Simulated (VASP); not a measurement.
# Li2VO2 (P-3m1) in VASP: single point with r2SCAN

Aim: the single point of Li2VO2 with r2SCAN.

Everything below comes from runs of VASP 6.6.1. Logs are shortened: lines on timing, memory, paths and dates and some standing lists are left out, and cuts for length are marked.

## 1. The cell of the first run

It takes space group P-3m1 (No. 164, trigonal). The conventional cell has a = 3.164 Å, b = 3.164 Å, c = 5.089 Å, α = 90.00°, β = 90.00°, γ = 120.00°. Within 2.7 Å of Li (site symmetry 3m) lie 4 O at 1.94 to 2.01 Å and 3 Li at 2.28 Å and 3 V at 2.61 Å. V (site symmetry -3m) has 6 O at 2.19 Å and 6 Li at 2.61 Å within 2.9 Å. Within 2.6 Å of O (site symmetry 3m) lie 4 Li at 1.94 to 2.01 Å and 3 V at 2.19 Å.

## 2. Single point, r2SCAN, collinear spin, ferromagnetic start

File POSCAR:

```
Li2VO2
1.0
    3.1636733865      0.0000000000      0.0000000000
   -1.5818366932      2.7398215220      0.0000000000
    0.0000000000      0.0000000000      5.0893267244
Li V O
2 1 2
Direct
    0.3333333333      0.6666666667      0.1342206550
    0.6666666667      0.3333333333      0.8657793450
    0.0000000000      0.0000000000      0.5000000000
    0.3333333333      0.6666666667      0.7390748199
    0.6666666667      0.3333333333      0.2609251801
```

File INCAR.step1:

```
  PREC = Accurate
  ENCUT = 520
  ISMEAR = 0
  SIGMA = 0.02
  LREAL = F
  LASPH = T
  NELM = 150
  ISPIN = 2
  MAGMOM = 0 0 2.51 0 0
  LMAXMIX = 4
  NBANDS = 28
  GGA = PE
  ALGO = Normal
  EDIFF = 1E-4
  LWAVE = T
  LCHARG = F
```

File INCAR.step2:

```
  PREC = Accurate
  ENCUT = 520
  EDIFF = 1E-7
  ISMEAR = 0
  SIGMA = 0.02
  LREAL = F
  LASPH = T
  NELM = 150
  ALGO = Normal
  ISIF = 2
  LWAVE = F
  LCHARG = T
  ISPIN = 2
  MAGMOM = 0 0 2.51 0 0
  LORBIT = 11
  LMAXMIX = 4
  METAGGA = R2SCAN
  LMIXTAU = T
  LELF = T
  LVHAR = T
  NBANDS = 28
  ISTART = 1
```

File KPOINTS:

```
Automatic mesh
0
Gamma
  9 9 6
```

Potentials or basis: VASP PAW PBE potentials, release 64 (Li_sv, V_sv, O).

The run is started by

```sh
> cat potpaw_PBE.64/Li_sv/POTCAR potpaw_PBE.64/V_sv/POTCAR potpaw_PBE.64/O/POTCAR > POTCAR
> cp INCAR.step1 INCAR
> mpirun -np 1 vasp_std > vasp.out
> cp INCAR.step2 INCAR
> mpirun -np 1 vasp_std > vasp.out
```

OUTCAR:

```text
PREC = Accurate
   ENCUT = 520
   EDIFF = 1E-7
   ISMEAR = 0
   LREAL = F
   LASPH = T
   NELM = 150
   ISIF = 2
   ISPIN = 2
   LORBIT = 11
   METAGGA = R2SCAN
   ISTART = 1

 ion  position               nearest neighbor table
   1  0.333  0.667  0.134-   5 1.94   5 1.94   5 1.94   4 2.01   2 2.28   2 2.28   2 2.28   3 2.61
                             3 2.61   3 2.61
   2  0.667  0.333  0.866-   4 1.94   4 1.94   4 1.94   5 2.01   1 2.28   1 2.28   1 2.28   3 2.61
                             3 2.61   3 2.61
   3  0.000  0.000  0.500-   4 2.19   5 2.19   4 2.19   5 2.19   5 2.19   4 2.19   1 2.61   2 2.61
                             1 2.61   2 2.61   1 2.61   2 2.61
   4  0.333  0.667  0.739-   2 1.94   2 1.94   2 1.94   1 2.01   3 2.19   3 2.19   3 2.19
   5  0.667  0.333  0.261-   1 1.94   1 1.94   1 1.94   2 2.01   3 2.19   3 2.19   3 2.19

  LATTYP: Found a hexagonal cell.
 ALAT       =     3.1636733865
 C/A-ratio  =     1.6086764032

  Lattice vectors:

 A1 = (   3.1636733865,   0.0000000000,   0.0000000000)
 A2 = (  -1.5818366932,   2.7398215220,   0.0000000000)
 A3 = (   0.0000000000,   0.0000000000,   5.0893267244)

Analysis of symmetry for initial positions (statically):
=====================================================================
 Subroutine PRICEL returns:
 Original cell was already a primitive cell.

 Routine SETGRP: Setting up the symmetry group for a
 hexagonal supercell.

 Subroutine GETGRP returns: Found 12 space group operations
 (whereof 12 operations were pure point group operations)
 out of a pool of 24 trial point group operations.

The static configuration has the point symmetry D_3d.

Analysis of symmetry for dynamics (positions and initial velocities):
=====================================================================
 Subroutine PRICEL returns:
 Original cell was already a primitive cell.

 Routine SETGRP: Setting up the symmetry group for a
 hexagonal supercell.

 Subroutine GETGRP returns: Found 12 space group operations
 (whereof 12 operations were pure point group operations)
 out of a pool of 24 trial point group operations.

The dynamic configuration has the point symmetry D_3d.

Analysis of structural, dynamic, and magnetic symmetry:
=====================================================================
 Subroutine PRICEL returns:
 Original cell was already a primitive cell.

 Routine SETGRP: Setting up the symmetry group for a
 hexagonal supercell.

 Subroutine GETGRP returns: Found 12 space group operations
 (whereof 12 operations were pure point group operations)
 out of a pool of 24 trial point group operations.

The overall configuration has the point symmetry D_3d.

 Subroutine INISYM returns: Found 12 space group operations
 (whereof 12 operations are pure point group operations),
 and found     1 'primitive' translations

----------------------------------------------------------------------------------------

                                     Primitive cell

  volume of cell :      44.1138

  direct lattice vectors                    reciprocal lattice vectors
     3.163673387  0.000000000  0.000000000     0.316088255  0.182493639  0.000000000
    -1.581836693  2.739821522  0.000000000     0.000000000  0.364987278  0.000000000
     0.000000000  0.000000000  5.089326724     0.000000000  0.000000000  0.196489645

  length of vectors
     3.163673387  3.163673386  5.089326724     0.364987278  0.364987278  0.196489645

  position of ions in fractional coordinates (direct lattice)
     0.333333333  0.666666667  0.134220655
     0.666666667  0.333333333  0.865779345
     0.000000000  0.000000000  0.500000000
     0.333333333  0.666666667  0.739074820
     0.666666667  0.333333333  0.260925180

  ion indices of the primitive-cell ions
   primitive index   ion index
                 1           1
                 2           2
                 3           3
                 4           4
                 5           5

----------------------------------------------------------------------------------------

 KPOINTS: Automatic mesh

Automatic generation of k-mesh.
 Grid dimensions read from file:
[... 26 lines left out ...]
  0.444444  0.000000  0.000000      6.000000
  0.111111  0.111111  0.000000      6.000000
[... 16 lines left out ...]
  0.222222  0.111111  0.166667     12.000000
 -0.111111  0.333333  0.166667     12.000000
 [... further k-points ...]
   k-points           NKPTS =     62   k-points in BZ     NKDIM =     62   number of bands    NBANDS=     28
   number of dos      NEDOS =    301   number of ions     NIONS =      5
   total plane-waves  NPLWV =  23040
   dimension x,y,z NGX =    24 NGY =   24 NGZ =   40
   dimension x,y,z NGXF=    48 NGYF=   48 NGZF=   80
   ions per type =               2   1   2
   NGX,Y,Z   is equivalent  to a cutoff of  12.61, 12.61, 13.07 a.u.
   NGXF,Y,Z  is equivalent  to a cutoff of  25.22, 25.22, 26.13 a.u.
 SYSTEM =  unknown system
   PREC   = accura    normal or accurate (medium, high low for compatibility)
   ISTART =      1    job   : 0-new  1-cont  2-samecut
   ICHARG =      0    charge: 1-file 2-atom 10-const
   ISPIN  =      2    spin polarized calculation?
   LNONCOLLINEAR =      F non collinear calculations
   LSORBIT =      F    spin-orbit coupling
   LASPH  =      T    aspherical Exc in radial PAW
   ENCUT  =  520.0 eV  38.22 Ry    6.18 a.u.   5.88  5.88  9.46*2*pi/ulx,y,z
   NELM   =    150;   NELMIN=  2; NELMDL=  0     # of ELM steps
   EDIFF  = 0.1E-06   stopping-criterion for ELM
   LREAL  =      F    real-space projection
   EDIFFG = 0.1E-05   stopping-criterion for IOM
   NSW    =      0    number of steps for IOM
   IBRION =     -1    ionic relax: 0-MD 1-quasi-New 2-CG
   NFREE  =      0    steps in history (QN), initial steepest desc. (CG)
   ISIF   =      2    stress and relaxation
   ISYM   =      2    0-nonsym 1-usesym 2-fastsym
   POTIM  = 0.5000    time-step for ionic-motion
   TEBEG  =    0.0;   TEEND  =   0.0 temperature during run
   PSTRESS=    0.0 pullay stress
   NELECT =      31.0000    total number of electrons
   NUPDOWN=      -1.0000    fix difference up-down
   EMIN   =  10.00;   EMAX   =-10.00  energy-range for DOS
   EFERMI =   0.00;   METHOD = LEGACY
   ISMEAR =     0;   SIGMA  =   0.02  broadening in eV -4-tet -1-fermi 0-gaus
   EFERMI_NEDOS =   21; number of points for ismear=-14 and -15
   IALGO  =     38    algorithm
   IMIX   =      4    mixing-type and parameters
     AMIX     =   0.40;   BMIX     =  1.00
     AMIX_MAG =   1.60;   BMIX_MAG =  1.00
  volume/ion in A,a.u.               =       8.82        59.54
  Fermi-wavevector in a.u.,A,eV,Ry     =   1.455472  2.750444 28.822581  2.118400
  Thomas-Fermi vector in A             =   2.572503
   LORBIT       =     11    0 simple, 1 ext, 2 COOP (PROOUT), +10 PAW based schemes
   METAGGA = R2SCAN    functional components
   LHFCALC =     F    Hartree Fock is set to
   AEXX    =    0.0000 exact exchange contribution
   IVDW    =     0    specifies the selected vdW correction
   LEPSILON=     F    determine dielectric tensor
   LRPA    =     F    only Hartree local field effects (RPA)
 spin polarized calculation
 Gauss-broadening in eV      SIGMA  =   0.02
  energy-cutoff  :      520.00
  volume of cell :       44.11
 maximum number of plane-waves:      1197
   NGX = 11   NGY = 11   NGZ = 19

 number of electron      31.0000002 magnetization       2.9999999

 Free energy of the ion-electron system (eV)
  ---------------------------------------------------
  ext. energy  EPLUGINS =         0.00000000
  ---------------------------------------------------
  free energy    TOTEN  =       -41.13851949 eV

  energy without entropy =      -41.13851949  energy(sigma->0) =      -41.13851949

 E-fermi :   7.4661     XC(G=0): -11.7028

 val. band max:        7.1942613828   @ k =   0.2222   0.2222   0.5000
 cond. band min:       8.5159603856   @ k =   0.4444   0.0000   0.0000
 fundamental gap:      1.3216990028
 Fermi energy:         7.4661157590

 spin component 1

 k-point     1 :       0.0000    0.0000    0.0000
  band No.  band energies     occupation
      1     -60.0650      1.00000
      2     -41.0890      1.00000
      3     -40.9111      1.00000
      4     -32.9979      1.00000
      5     -32.8761      1.00000
      6     -32.8761      1.00000
[... 709 lines left out ...]
     26      19.1859      0.00000
     27      22.1557      0.00000

 [... further k-points ...]

 spin component 2

 k-point     1 :       0.0000    0.0000    0.0000
  band No.  band energies     occupation
      1     -57.0023      1.00000
      2     -41.0875      1.00000
      3     -40.9092      1.00000
      4     -29.8587      1.00000
      5     -29.7550      1.00000
      6     -29.7548      1.00000
[... 709 lines left out ...]
     26      20.4368      0.00000
     27      23.2186      0.00000

 [... further k-points ...]

 [bands above 27 left out]

------------------------ aborting loop because EDIFF is reached ----------------------------------------

  FORCE on cell =-STRESS in cart. coord.  units (eV):
  Direction    XX          YY          ZZ          XY          YZ          ZX
  --------------------------------------------------------------------------------------
  -------------------------------------------------------------------------------------
  Total        0.1595003      0.1595003      0.0628192      0.0000000      0.0000000      0.0000000
  in kB        5.7929258      5.7929258      2.2815447      0.0000000      0.0000000      0.0000000
  external PRESSURE =       4.6224654 kB  Pullay stress =       0.0000000 kB

 VOLUME and BASIS-vectors are now :
 -----------------------------------------------------------------------------
  energy-cutoff  :      520.00
  volume of cell :       44.11
      direct lattice vectors                 reciprocal lattice vectors
     3.163673387  0.000000000  0.000000000     0.316088255  0.182493639  0.000000000
    -1.581836693  2.739821522  0.000000000     0.000000000  0.364987278  0.000000000
     0.000000000  0.000000000  5.089326724     0.000000000  0.000000000  0.196489645

 POSITION                                       TOTAL-FORCE (eV/Angst)
 -----------------------------------------------------------------------------------
     -0.00000      1.82655      0.68309        -0.000000     -0.000000     -0.036917
      1.58184      0.91327      4.40623         0.000000      0.000000      0.036917
      0.00000      0.00000      2.54466        -0.000000      0.000000      0.000000
     -0.00000      1.82655      3.76139        -0.000000      0.000000      0.037733
      1.58184      0.91327      1.32793         0.000000      0.000000     -0.037733
 -----------------------------------------------------------------------------------
    total drift:                                0.000000      0.000000     -0.000000

  FREE ENERGIE OF THE ION-ELECTRON SYSTEM (eV)
  ---------------------------------------------------
  free  energy   TOTEN  =       -41.1385194887 eV

  energy  without entropy=      -41.1385194887  energy(sigma->0) =      -41.13851949

 total charge

# of ion       s       p       d       tot
------------------------------------------
    1        2.033   0.037   0.000   2.070
    2        2.033   0.037   0.000   2.070
    3        2.155   6.132   3.156  11.443
    4        1.543   3.534   0.000   5.077
    5        1.543   3.534   0.000   5.077
--------------------------------------------------
tot          9.307  13.274   3.156  25.737

 magnetization (x)

# of ion       s       p       d       tot
------------------------------------------
    1       -0.000   0.001   0.000   0.000
    2       -0.000   0.001   0.000   0.000
    3        0.023   0.014   2.600   2.637
    4        0.002   0.037   0.000   0.039
    5        0.002   0.037   0.000   0.039
--------------------------------------------------
tot          0.025   0.090   2.600   2.714
```

Wall time 10 min (1 thread of Intel Xeon Platinum 8259CL at 2.50GHz (Skylake/Cascade Lake), shared host); peak memory 0.27 GiB.

Results:

- Free energy: -41.1385 eV
- Largest force: 0.038 eV/Å
- Band gap on the k mesh: 1.32 eV (least direct gap 1.34 eV)
- Net moment: 3.00 μB per cell
- Site moments: Li +0.00; V +2.64; O +0.04 μB
- Valence electrons inside the program's atomic spheres: Li 2.07; V 11.44; O 5.08

Forces on the atoms (eV/Å):
```
Li   0.000  0.000 -0.037
Li   0.000  0.000  0.037
V    0.000  0.000  0.000
O    0.000  0.000  0.038
O    0.000  0.000 -0.038
```

Caveat: the cutoff is under 1.25 times the usual one of these potentials, so pressure, stress and relaxed cells hold a basis-set (Pulay) error; the PAW data sets were made with another functional, which shifts forces and pressure a little; an odd mesh through Γ misses points on the zone boundary, where band edges can lie.
